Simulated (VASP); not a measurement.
# TlIn (R-3m) in VASP: notebook

The runs below take TlIn through relaxation of cell and atoms, single point, with PBEsol.

Everything below comes from runs of VASP 6.6.1. Logs are shortened: lines on timing, memory, paths and dates and some standing lists are left out, and cuts for length are marked.

**1. The cell of the first run**

It takes space group R-3m (No. 166, trigonal). The conventional cell has a = 3.084 Å, b = 3.084 Å, c = 15.138 Å, α = 90.00°, β = 90.00°, γ = 120.00°. Tl (site symmetry -3m) has 6 Tl at 3.08 Å and 6 In at 3.09 Å within 4.1 Å. Within 4.1 Å of In (site symmetry -3m) lie 6 In at 3.08 Å and 6 Tl at 3.09 Å.

**2. Relaxation of cell and atoms, PBEsol, target pressure 25 GPa, at which the enthalpy is minimised**

INCAR reads:

```
PREC = Accurate
ENCUT = 600
EDIFF = 1E-6
ISMEAR = 0
SIGMA = 0.1
LREAL = False
LASPH = True
NELM = 80
ALGO = Fast
ISIF = 3
LWAVE = False
LCHARG = False
GGA = PS
IBRION = 2
NSW = 70
EDIFFG = -0.008
PSTRESS = 250.0
```

KPOINTS reads:

```
Automatic mesh
0
Gamma
  15 15 15
```

POSCAR reads:

```
TlIn
1.0
    1.5421682424      0.8903712499      5.0458784270
   -1.5421682424      0.8903712499      5.0458784270
    0.0000000000     -1.7807424998      5.0458784270
Tl In
1 1
Direct
    0.5000000000      0.5000000000      0.5000000000
    0.0000000000      0.0000000000      0.0000000000
```

Potentials or basis: VASP PAW PBE potentials, release 64 (Tl_d, In_d).

On the command line:

```bash
$ cat potpaw_PBE.64/Tl_d/POTCAR potpaw_PBE.64/In_d/POTCAR > POTCAR
$ mpirun -np 1 vasp_std > vasp.out
```

OUTCAR:

```text
PREC = Accurate
   ENCUT = 600
   EDIFF = 1E-6
   ISMEAR = 0
   LREAL = False
   LASPH = True
   NELM = 80
   ISIF = 3
   GGA = PS
   IBRION = 2
   NSW = 70
   EDIFFG = -0.008
   PSTRESS = 250.0

 ion  position               nearest neighbor table
   1  0.500  0.500  0.500-   2 3.09   2 3.09   2 3.09   2 3.09   2 3.09   2 3.09
   2  0.000  0.000  0.000-   1 3.09   1 3.09   1 3.09   1 3.09   1 3.09   1 3.09

  LATTYP: Found a trigonal (rhomboedric) cell.
 ALAT       =     5.3508815115
 COS(alpha) =     0.8338719993

  Lattice vectors:

 A1 = (   1.5421682424,   0.8903712499,   5.0458784270)
 A2 = (  -1.5421682424,   0.8903712499,   5.0458784270)
 A3 = (   0.0000000000,  -1.7807424998,   5.0458784270)

Analysis of symmetry for initial positions (statically):
=====================================================================
 Subroutine PRICEL returns:
 Original cell was already a primitive cell.

 Routine SETGRP: Setting up the symmetry group for a
 trigonal (rhombohedral) supercell.

 Subroutine GETGRP returns: Found 12 space group operations
 (whereof 12 operations were pure point group operations)
 out of a pool of 12 trial point group operations.

The static configuration has the point symmetry D_3d.

Analysis of symmetry for dynamics (positions and initial velocities):
=====================================================================
 Subroutine PRICEL returns:
 Original cell was already a primitive cell.

 Routine SETGRP: Setting up the symmetry group for a
 trigonal (rhombohedral) supercell.

 Subroutine GETGRP returns: Found 12 space group operations
 (whereof 12 operations were pure point group operations)
 out of a pool of 12 trial point group operations.

The dynamic configuration has the point symmetry D_3d.

 Subroutine INISYM returns: Found 12 space group operations
 (whereof 12 operations are pure point group operations),
 and found     1 'primitive' translations

----------------------------------------------------------------------------------------

                                     Primitive cell

  volume of cell :      41.5710

  direct lattice vectors                    reciprocal lattice vectors
     1.542168242  0.890371250  5.045878427     0.324218841  0.187187835  0.066060516
    -1.542168242  0.890371250  5.045878427    -0.324218841  0.187187835  0.066060516
     0.000000000 -1.780742500  5.045878427     0.000000000 -0.374375670  0.066060516

  length of vectors
[... 91 lines left out ...]
   TEBEG  =    0.0;   TEEND  =   0.0 temperature during run
   PSTRESS=  250.0 pullay stress
   NELECT =      26.0000    total number of electrons
   NUPDOWN=      -1.0000    fix difference up-down
   EMIN   =  10.00;   EMAX   =-10.00  energy-range for DOS
   EFERMI =   0.00;   METHOD = LEGACY
   ISMEAR =     0;   SIGMA  =   0.10  broadening in eV -4-tet -1-fermi 0-gaus
   EFERMI_NEDOS =   21; number of points for ismear=-14 and -15
   IALGO  =     68    algorithm
   IMIX   =      4    mixing-type and parameters
     AMIX     =   0.40;   BMIX     =  1.00
     AMIX_MAG =   1.60;   BMIX_MAG =  1.00
  volume/ion in A,a.u.               =      20.79       140.27
  Fermi-wavevector in a.u.,A,eV,Ry     =   1.400025  2.645663 26.668353  1.960069
  Thomas-Fermi vector in A             =   2.523026
   LORBIT       =      0    0 simple, 1 ext, 2 COOP (PROOUT), +10 PAW based schemes
   GGA     = PS    functional components
   LHFCALC =     F    Hartree Fock is set to
   AEXX    =    0.0000 exact exchange contribution
   IVDW    =     0    specifies the selected vdW correction
   LEPSILON=     F    determine dielectric tensor
   LRPA    =     F    only Hartree local field effects (RPA)
 conjugate gradient relaxation of ions
 non-spin polarized calculation
 RMM-DIIS sequential band-by-band and
 Gauss-broadening in eV      SIGMA  =   0.10
  energy-cutoff  :      600.00
  volume of cell :       41.57
 maximum number of plane-waves:      1413
 NGX is ok and might be reduce to    48
   NGX = 21   NGY = 21   NGZ = 21

--------------------------------------- Ionic step        1  -------------------------------------------

 number of electron      26.0000000 magnetization

 Free energy of the ion-electron system (eV)
  ---------------------------------------------------
  ext. energy  EPLUGINS =         0.00000000
  ---------------------------------------------------
  free energy    TOTEN  =        -4.95158787 eV

  energy without entropy =       -4.94793920  energy(sigma->0) =       -4.94976354

------------------------ aborting loop because EDIFF is reached ----------------------------------------

  FORCE on cell =-STRESS in cart. coord.  units (eV):
  Direction    XX          YY          ZZ          XY          YZ          ZX
  --------------------------------------------------------------------------------------
  -------------------------------------------------------------------------------------
  Total        5.5515399      5.5515399      5.5109164      0.0000000      0.0000000      0.0000000
  in kB      213.9602654    213.9602654    212.3946069      0.0000000      0.0000000      0.0000000
  external PRESSURE =     -36.5616207 kB  Pullay stress =     250.0000000 kB
[... 139 lines left out ...]
--------------------------------------- Ionic step        5  -------------------------------------------

 number of electron      26.0000000 magnetization

 Free energy of the ion-electron system (eV)
  ---------------------------------------------------
  ext. energy  EPLUGINS =         0.00000000
  ---------------------------------------------------
  free energy    TOTEN  =        -4.80017924 eV

  energy without entropy =       -4.79688759  energy(sigma->0) =       -4.79853341

 E-fermi :  10.8845     XC(G=0): -11.9450

 val. band max:       10.8711298505   @ k =  -0.2667   0.2000  -0.0000
 cond. band min:      10.9144251423   @ k =  -0.0667   0.3333   0.0667
 fundamental gap:      0.0432952917
 Fermi energy:        10.8844688779

 k-point     1 :       0.0000    0.0000    0.0000
  band No.  band energies     occupation
      1      -4.4202      2.00000
      2      -4.1922      2.00000
      3      -4.1922      2.00000
      4      -3.8966      2.00000
      5      -3.8966      2.00000
      6      -1.9954      2.00000
[... 457 lines left out ...]
      4      -4.0076      2.00000
      5      -3.9190      2.00000
      6      -1.7421      2.00000
[... 9 lines left out ...]
     16      18.3582      0.00000
     17      21.3220      0.00000

 [... further k-points ...]

------------------------ aborting loop because EDIFF is reached ----------------------------------------

  FORCE on cell =-STRESS in cart. coord.  units (eV):
  Direction    XX          YY          ZZ          XY          YZ          ZX
  --------------------------------------------------------------------------------------
  -------------------------------------------------------------------------------------
  Total        6.3366244      6.3366244      6.3193388      0.0000000     -0.0000000      0.0000000
  in kB      250.5371737    250.5371737    249.8537357      0.0000000     -0.0000000      0.0000000
  external PRESSURE =       0.3093610 kB  Pullay stress =     250.0000000 kB
[... 21 lines left out ...]
  energy  without entropy=       -4.7968875924  energy(sigma->0) =       -4.79853341

  enthalpy is  TOTEN    =         1.5228588785 eV   P V=        6.3230381147

 reached required accuracy - stopping structural energy minimisation
```

OSZICAR:

```text
N       E                     dE             d eps       ncg     rms          rms(c)
DAV:   1     0.192870324443E+03    0.19287E+03   -0.15055E+04 11828   0.218E+03
DAV:   2     0.293282215408E+01   -0.18994E+03   -0.18694E+03 11798   0.422E+02
[... 50 lines left out ...]
   4 F= 0.15228732E+01 E0= 0.15245085E+01  d E =-.121871E-01
       N       E                     dE             d eps       ncg     rms          rms(c)
DAV:   1    -0.480027300733E+01   -0.91836E-04   -0.36108E-03 12599   0.526E-01    0.461E-02
RMM:   2    -0.480021060657E+01    0.62401E-04   -0.64674E-05 11745   0.778E-02    0.275E-02
RMM:   3    -0.480017883328E+01    0.31773E-04   -0.51103E-05 11742   0.587E-02    0.447E-03
RMM:   4    -0.480017923618E+01   -0.40290E-06   -0.62377E-06 10249   0.327E-02
   5 F= 0.15228589E+01 E0= 0.15245047E+01  d E =-.143273E-04
```

CONTCAR:

```text
TlIn
   1.00000000000000
     1.5297057807463794    0.8831760443151597    4.9990782483646869
    -1.5297057807463794    0.8831760443151597    4.9990782483646869
     0.0000000000000000   -1.7663520886303195    4.9990782483646869
  Tl              In
     1     1
Direct
     0.5000000000000000    0.5000000000000000    0.5000000000000000
     0.0000000000000000    0.0000000000000000    1.0000000000000000

  0.00000000E+00  0.00000000E+00  0.00000000E+00
  0.00000000E+00  0.00000000E+00  0.00000000E+00
```

Run time: 48 min. Hardware: 1 thread of Oxide Virtual Turin-like, shared host; peak memory 0.56 GiB.

Results:

```yaml
Free_energy: -4.8002 eV
Relaxed_volume: 20.26 Å³/atom
Relaxed_cell: a = 5.302 Å, b = 5.302 Å, c = 5.302 Å, α = 33.54°, β = 33.54°, γ = 33.54°
Space_group_after_relaxing_to_0.1_Å: R-3m (No. 166)
Energy_change_on_relaxing_the_run_minimises_the_enthalpy: +75.7 meV/atom
Ionic_steps: 5
Pressure_after_relaxing: 25.0 GPa
Band_gap_on_the_k_mesh: zero (bands 13 and 14 overlap by 6.10 eV)
```

Step by step:
| step | energy change (eV) | largest force (eV/Å) | pressure (GPa) | volume (Å³) |
| --- | --- | --- | --- | --- |
| 1 | 0.0000 | 0.0000 | 21.34 | 41.57 |
| 2 | 0.4622 | 0.0000 | 32.50 | 38.78 |
| 3 | 0.1482 | 0.0000 | 24.97 | 40.54 |
| 4 | 0.1514 | 0.0000 | 25.03 | 40.52 |
| 5 | 0.1514 | 0.0000 | 25.03 | 40.52 |

Final structure:
```
Tl In
1.0
     1.52971    0.88318    4.99908
    -1.52971    0.88318    4.99908
     0.00000   -1.76635    4.99908
Tl In
1 1
Direct
  0.50000 0.50000 0.50000
  0.00000 0.00000 0.00000
```

Levels at points of the mesh, in eV from the Fermi level:
| k point | band 11 | band 12 | band 13 | band 14 | band 15 | band 16 |
| --- | --- | --- | --- | --- | --- | --- |
| (0.00, 0.00, 0.00) | -11.67 | -4.85 | -4.83 | 10.27 | 10.27 | 10.65 |

Caveat: the cell is relaxed towards a set pressure, so the run minimises the enthalpy, not the energy; the PAW data sets were made with another functional, which shifts forces and pressure a little; spin-orbit coupling is left out, which moves the levels of the heavy elements.

**3. Single point, PBEsol**

This run uses another cell than the first one, of 20.25 Å³/atom.

INCAR reads:

```
  PREC = Accurate
  ENCUT = 520
  EDIFF = 1E-6
  ISMEAR = 0
  SIGMA = 0.1
  LREAL = False
  LASPH = True
  NELM = 100
  ALGO = Fast
  ISIF = 2
  LWAVE = False
  LCHARG = True
  GGA = PS
  LELF = True
  LVHAR = True
  NBANDS = 20
```

KPOINTS is that of step 2.

POSCAR reads:

```
TlIn
1.0
    1.5295820941      0.8831046338      4.9981725243
   -1.5295820941      0.8831046338      4.9981725243
    0.0000000000     -1.7662092676      4.9981725243
Tl In
1 1
Direct
    0.5000000000      0.5000000000      0.5000000000
    0.0000000000      0.0000000000      0.0000000000
```

Potentials or basis: VASP PAW PBE potentials, release 64 (Tl_d, In_d).

On the command line:

```bash
$ cat potpaw_PBE.64/Tl_d/POTCAR potpaw_PBE.64/In_d/POTCAR > POTCAR
$ mpirun -np 1 vasp_std > vasp.out
```

OUTCAR:

```text
PREC = Accurate
   ENCUT = 520
   EDIFF = 1E-6
   ISMEAR = 0
   LREAL = False
   LASPH = True
   NELM = 100
   ISIF = 2
   GGA = PS

 ion  position               nearest neighbor table
   1  0.500  0.500  0.500-   2 3.06   2 3.06   2 3.06   2 3.06   2 3.06   2 3.06
   2  0.000  0.000  0.000-   1 3.06   1 3.06   1 3.06   1 3.06   1 3.06   1 3.06

  LATTYP: Found a trigonal (rhomboedric) cell.
 ALAT       =     5.3010587395
 COS(alpha) =     0.8334861569

  Lattice vectors:

 A1 = (   1.5295820941,   0.8831046338,   4.9981725243)
 A2 = (  -1.5295820941,   0.8831046338,   4.9981725243)
 A3 = (   0.0000000000,  -1.7662092676,   4.9981725243)

Analysis of symmetry for initial positions (statically):
=====================================================================
 Subroutine PRICEL returns:
 Original cell was already a primitive cell.

 Routine SETGRP: Setting up the symmetry group for a
 trigonal (rhombohedral) supercell.

 Subroutine GETGRP returns: Found 12 space group operations
 (whereof 12 operations were pure point group operations)
 out of a pool of 12 trial point group operations.

The static configuration has the point symmetry D_3d.

Analysis of symmetry for dynamics (positions and initial velocities):
=====================================================================
 Subroutine PRICEL returns:
 Original cell was already a primitive cell.

 Routine SETGRP: Setting up the symmetry group for a
 trigonal (rhombohedral) supercell.

 Subroutine GETGRP returns: Found 12 space group operations
 (whereof 12 operations were pure point group operations)
 out of a pool of 12 trial point group operations.

The dynamic configuration has the point symmetry D_3d.

 Subroutine INISYM returns: Found 12 space group operations
 (whereof 12 operations are pure point group operations),
 and found     1 'primitive' translations
[... 108 lines left out ...]
   EMIN   =  10.00;   EMAX   =-10.00  energy-range for DOS
   EFERMI =   0.00;   METHOD = LEGACY
   ISMEAR =     0;   SIGMA  =   0.10  broadening in eV -4-tet -1-fermi 0-gaus
   EFERMI_NEDOS =   21; number of points for ismear=-14 and -15
   IALGO  =     68    algorithm
   IMIX   =      4    mixing-type and parameters
     AMIX     =   0.40;   BMIX     =  1.00
     AMIX_MAG =   1.60;   BMIX_MAG =  1.00
  volume/ion in A,a.u.               =      20.25       136.68
  Fermi-wavevector in a.u.,A,eV,Ry     =   1.412159  2.668593 27.132627  1.994192
  Thomas-Fermi vector in A             =   2.533936
   LORBIT       =      0    0 simple, 1 ext, 2 COOP (PROOUT), +10 PAW based schemes
   GGA     = PS    functional components
   LHFCALC =     F    Hartree Fock is set to
   AEXX    =    0.0000 exact exchange contribution
   IVDW    =     0    specifies the selected vdW correction
   LEPSILON=     F    determine dielectric tensor
   LRPA    =     F    only Hartree local field effects (RPA)
 non-spin polarized calculation
 RMM-DIIS sequential band-by-band and
 Gauss-broadening in eV      SIGMA  =   0.10
  energy-cutoff  :      520.00
  volume of cell :       40.51
 maximum number of plane-waves:      1107
   NGX = 19   NGY = 19   NGZ = 19

 number of electron      26.0000006 magnetization

 Free energy of the ion-electron system (eV)
  ---------------------------------------------------
  ext. energy  EPLUGINS =         0.00000000
  ---------------------------------------------------
  free energy    TOTEN  =        -4.79740497 eV

  energy without entropy =       -4.79411633  energy(sigma->0) =       -4.79576065

 E-fermi :  10.8902     XC(G=0): -11.9469

 val. band max:       10.8762407521   @ k =  -0.2667   0.2000   0.0000
 cond. band min:      10.9198687647   @ k =  -0.0667   0.3333   0.0667
 fundamental gap:      0.0436280126
 Fermi energy:        10.8901508931

 k-point     1 :       0.0000    0.0000    0.0000
  band No.  band energies     occupation
      1      -4.4173      2.00000
      2      -4.1892      2.00000
      3      -4.1892      2.00000
      4      -3.8935      2.00000
      5      -3.8935      2.00000
      6      -1.9912      2.00000
[... 541 lines left out ...]
     19      22.9382      0.00000
     20      24.3175      0.00000

 [... further k-points ...]

------------------------ aborting loop because EDIFF is reached ----------------------------------------

  FORCE on cell =-STRESS in cart. coord.  units (eV):
  Direction    XX          YY          ZZ          XY          YZ          ZX
  --------------------------------------------------------------------------------------
  -------------------------------------------------------------------------------------
  Total        6.3395914      6.3395914      6.3290279      0.0000000      0.0000000      0.0000000
  in kB      250.7404501    250.7404501    250.3226498      0.0000000      0.0000000      0.0000000
  external PRESSURE =     250.6011833 kB  Pullay stress =       0.0000000 kB

 VOLUME and BASIS-vectors are now :
 -----------------------------------------------------------------------------
  energy-cutoff  :      520.00
  volume of cell :       40.51
      direct lattice vectors                 reciprocal lattice vectors
     1.529582094  0.883104634  4.998172524     0.326886672  0.188728108  0.066691042
    -1.529582094  0.883104634  4.998172524    -0.326886672  0.188728108  0.066691042
     0.000000000 -1.766209268  4.998172524     0.000000000 -0.377456216  0.066691042

 POSITION                                       TOTAL-FORCE (eV/Angst)
 -----------------------------------------------------------------------------------
      0.00000      0.00000      7.49726        -0.000000      0.000000      0.000000
      0.00000      0.00000      0.00000         0.000000     -0.000000      0.000000
 -----------------------------------------------------------------------------------
    total drift:                               -0.000000      0.000000     -0.000000

  FREE ENERGIE OF THE ION-ELECTRON SYSTEM (eV)
  ---------------------------------------------------
  free  energy   TOTEN  =        -4.7974049678 eV

  energy  without entropy=       -4.7941163324  energy(sigma->0) =       -4.79576065
```

OSZICAR:

```text
N       E                     dE             d eps       ncg     rms          rms(c)
DAV:   1     0.193110895685E+03    0.19311E+03   -0.13354E+04 14040   0.169E+03
DAV:   2     0.455519938171E+01   -0.18856E+03   -0.18325E+03 14048   0.381E+02
DAV:   3    -0.473597282526E+01   -0.92912E+01   -0.92039E+01 16332   0.888E+01
DAV:   4    -0.495290138321E+01   -0.21693E+00   -0.21680E+00 15804   0.122E+01
DAV:   5    -0.496307668520E+01   -0.10175E-01   -0.10175E-01 18548   0.267E+00    0.791E+00
RMM:   6    -0.482869424241E+01    0.13438E+00   -0.16826E-01 15670   0.420E+00    0.489E+00
RMM:   7    -0.480056451245E+01    0.28130E-01   -0.11978E-01 15438   0.317E+00    0.103E+00
RMM:   8    -0.479721175138E+01    0.33528E-02   -0.15885E-02 16081   0.140E+00    0.153E-01
RMM:   9    -0.479736058635E+01   -0.14883E-03   -0.24859E-03 20214   0.445E-01    0.114E-01
RMM:  10    -0.479739281800E+01   -0.32232E-04   -0.47575E-04 20604   0.247E-01    0.765E-02
RMM:  11    -0.479740492287E+01   -0.12105E-04   -0.19013E-04 18526   0.122E-01    0.400E-02
RMM:  12    -0.479740140953E+01    0.35133E-05   -0.72227E-05 17722   0.983E-02    0.821E-03
RMM:  13    -0.479740413688E+01   -0.27274E-05   -0.32658E-05 19679   0.422E-02    0.960E-03
RMM:  14    -0.479740496782E+01   -0.83094E-06   -0.45542E-06 11453   0.177E-02
   1 F= -.47974050E+01 E0= -.47957607E+01  d E =-.328864E-02
```

Run time: 13 min. Hardware: 1 thread of Oxide Virtual Turin-like, shared host; peak memory 0.43 GiB.

What came out:

```yaml
Free_energy: -4.7974 eV
Pressure: 25.1 GPa
Band_gap_on_the_k_mesh: zero (bands 13 and 14 overlap by 6.10 eV)
```

Caveat: the cell stands under pressure; the PAW data sets were made with another functional, which shifts forces and pressure a little; spin-orbit coupling is left out, which moves the levels of the heavy elements.

[end of part 1 of 4]

The gap in the log of VASP goes by the Fermi energy; the results here count the filled bands.